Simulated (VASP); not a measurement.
# BeSe (zinc blende): computed properties

Method: PBE GGA, VASP's PBE PAW potentials (set 64) (plane waves; VASP).

For BeSe, the space group is F-43m (216) and the cell is a = b = c = 5.181 Å, α = β = γ = 90.00°. The volume per atom comes out as 17.38 Å^3/atom and the band gap (over mesh and band path) comes out as 2.67 eV. The smallest direct gap (over mesh and band path) comes out as 4.21 eV and the Hill bulk modulus comes out as 75.3 GPa. The Hill shear modulus is 53.4 GPa and the Poisson's ratio comes out as 0.213. The band-edge character without spin-orbit coupling is indirect, Γ to X. The band gap with spin-orbit coupling is 2.53 eV and the density is 4.20 g/cm³. The mean ε∞ (DFPT) is 6.03 and the mean ε∞ (independent particles) is 6.42. The mean static ε comes out as 7.81, the optical Γ-point spectrum without LO–TO splitting comes out as 492 (×3) cm⁻¹ (the LO mode of this polar crystal lies higher) and the C11 is 127 GPa. The C12 is 49.2 GPa and the C44 is 65.8 GPa.

```cif
data_BeSe
_chemical_formula_sum 'Be1 Se1'
_space_group_name_H-M_alt 'P 1'
_space_group_IT_number 1
_cell_length_a 3.66353
_cell_length_b 3.66353
_cell_length_c 3.66353
_cell_angle_alpha 60.000
_cell_angle_beta 60.000
_cell_angle_gamma 60.000
loop_
_space_group_symop_operation_xyz
  'x, y, z'
loop_
_atom_site_label
_atom_site_type_symbol
_atom_site_fract_x
_atom_site_fract_y
_atom_site_fract_z
_atom_site_occupancy
Be1 Be 0.00000 0.00000 0.00000 1
Se1 Se 0.25000 0.25000 0.25000 1
```

Measured: gap 4.00 eV (computed value off by -1.33 eV), as given by Das et al., (2018), arXiv:1807.05623; a 5.139 Å (computed value off by +0.8 %), as given by Fabio Bernardini et al., Physical review. B, Condensed matter (2000), arXiv:cond-mat/0007180. The calculation is for a static lattice, while the measured a holds thermal and zero-point effects, which are part of the difference.

The compound is BeSe in the zinc blende structure. It was relaxed first. Symmetry was kept, so distortions that lower it aren't found.
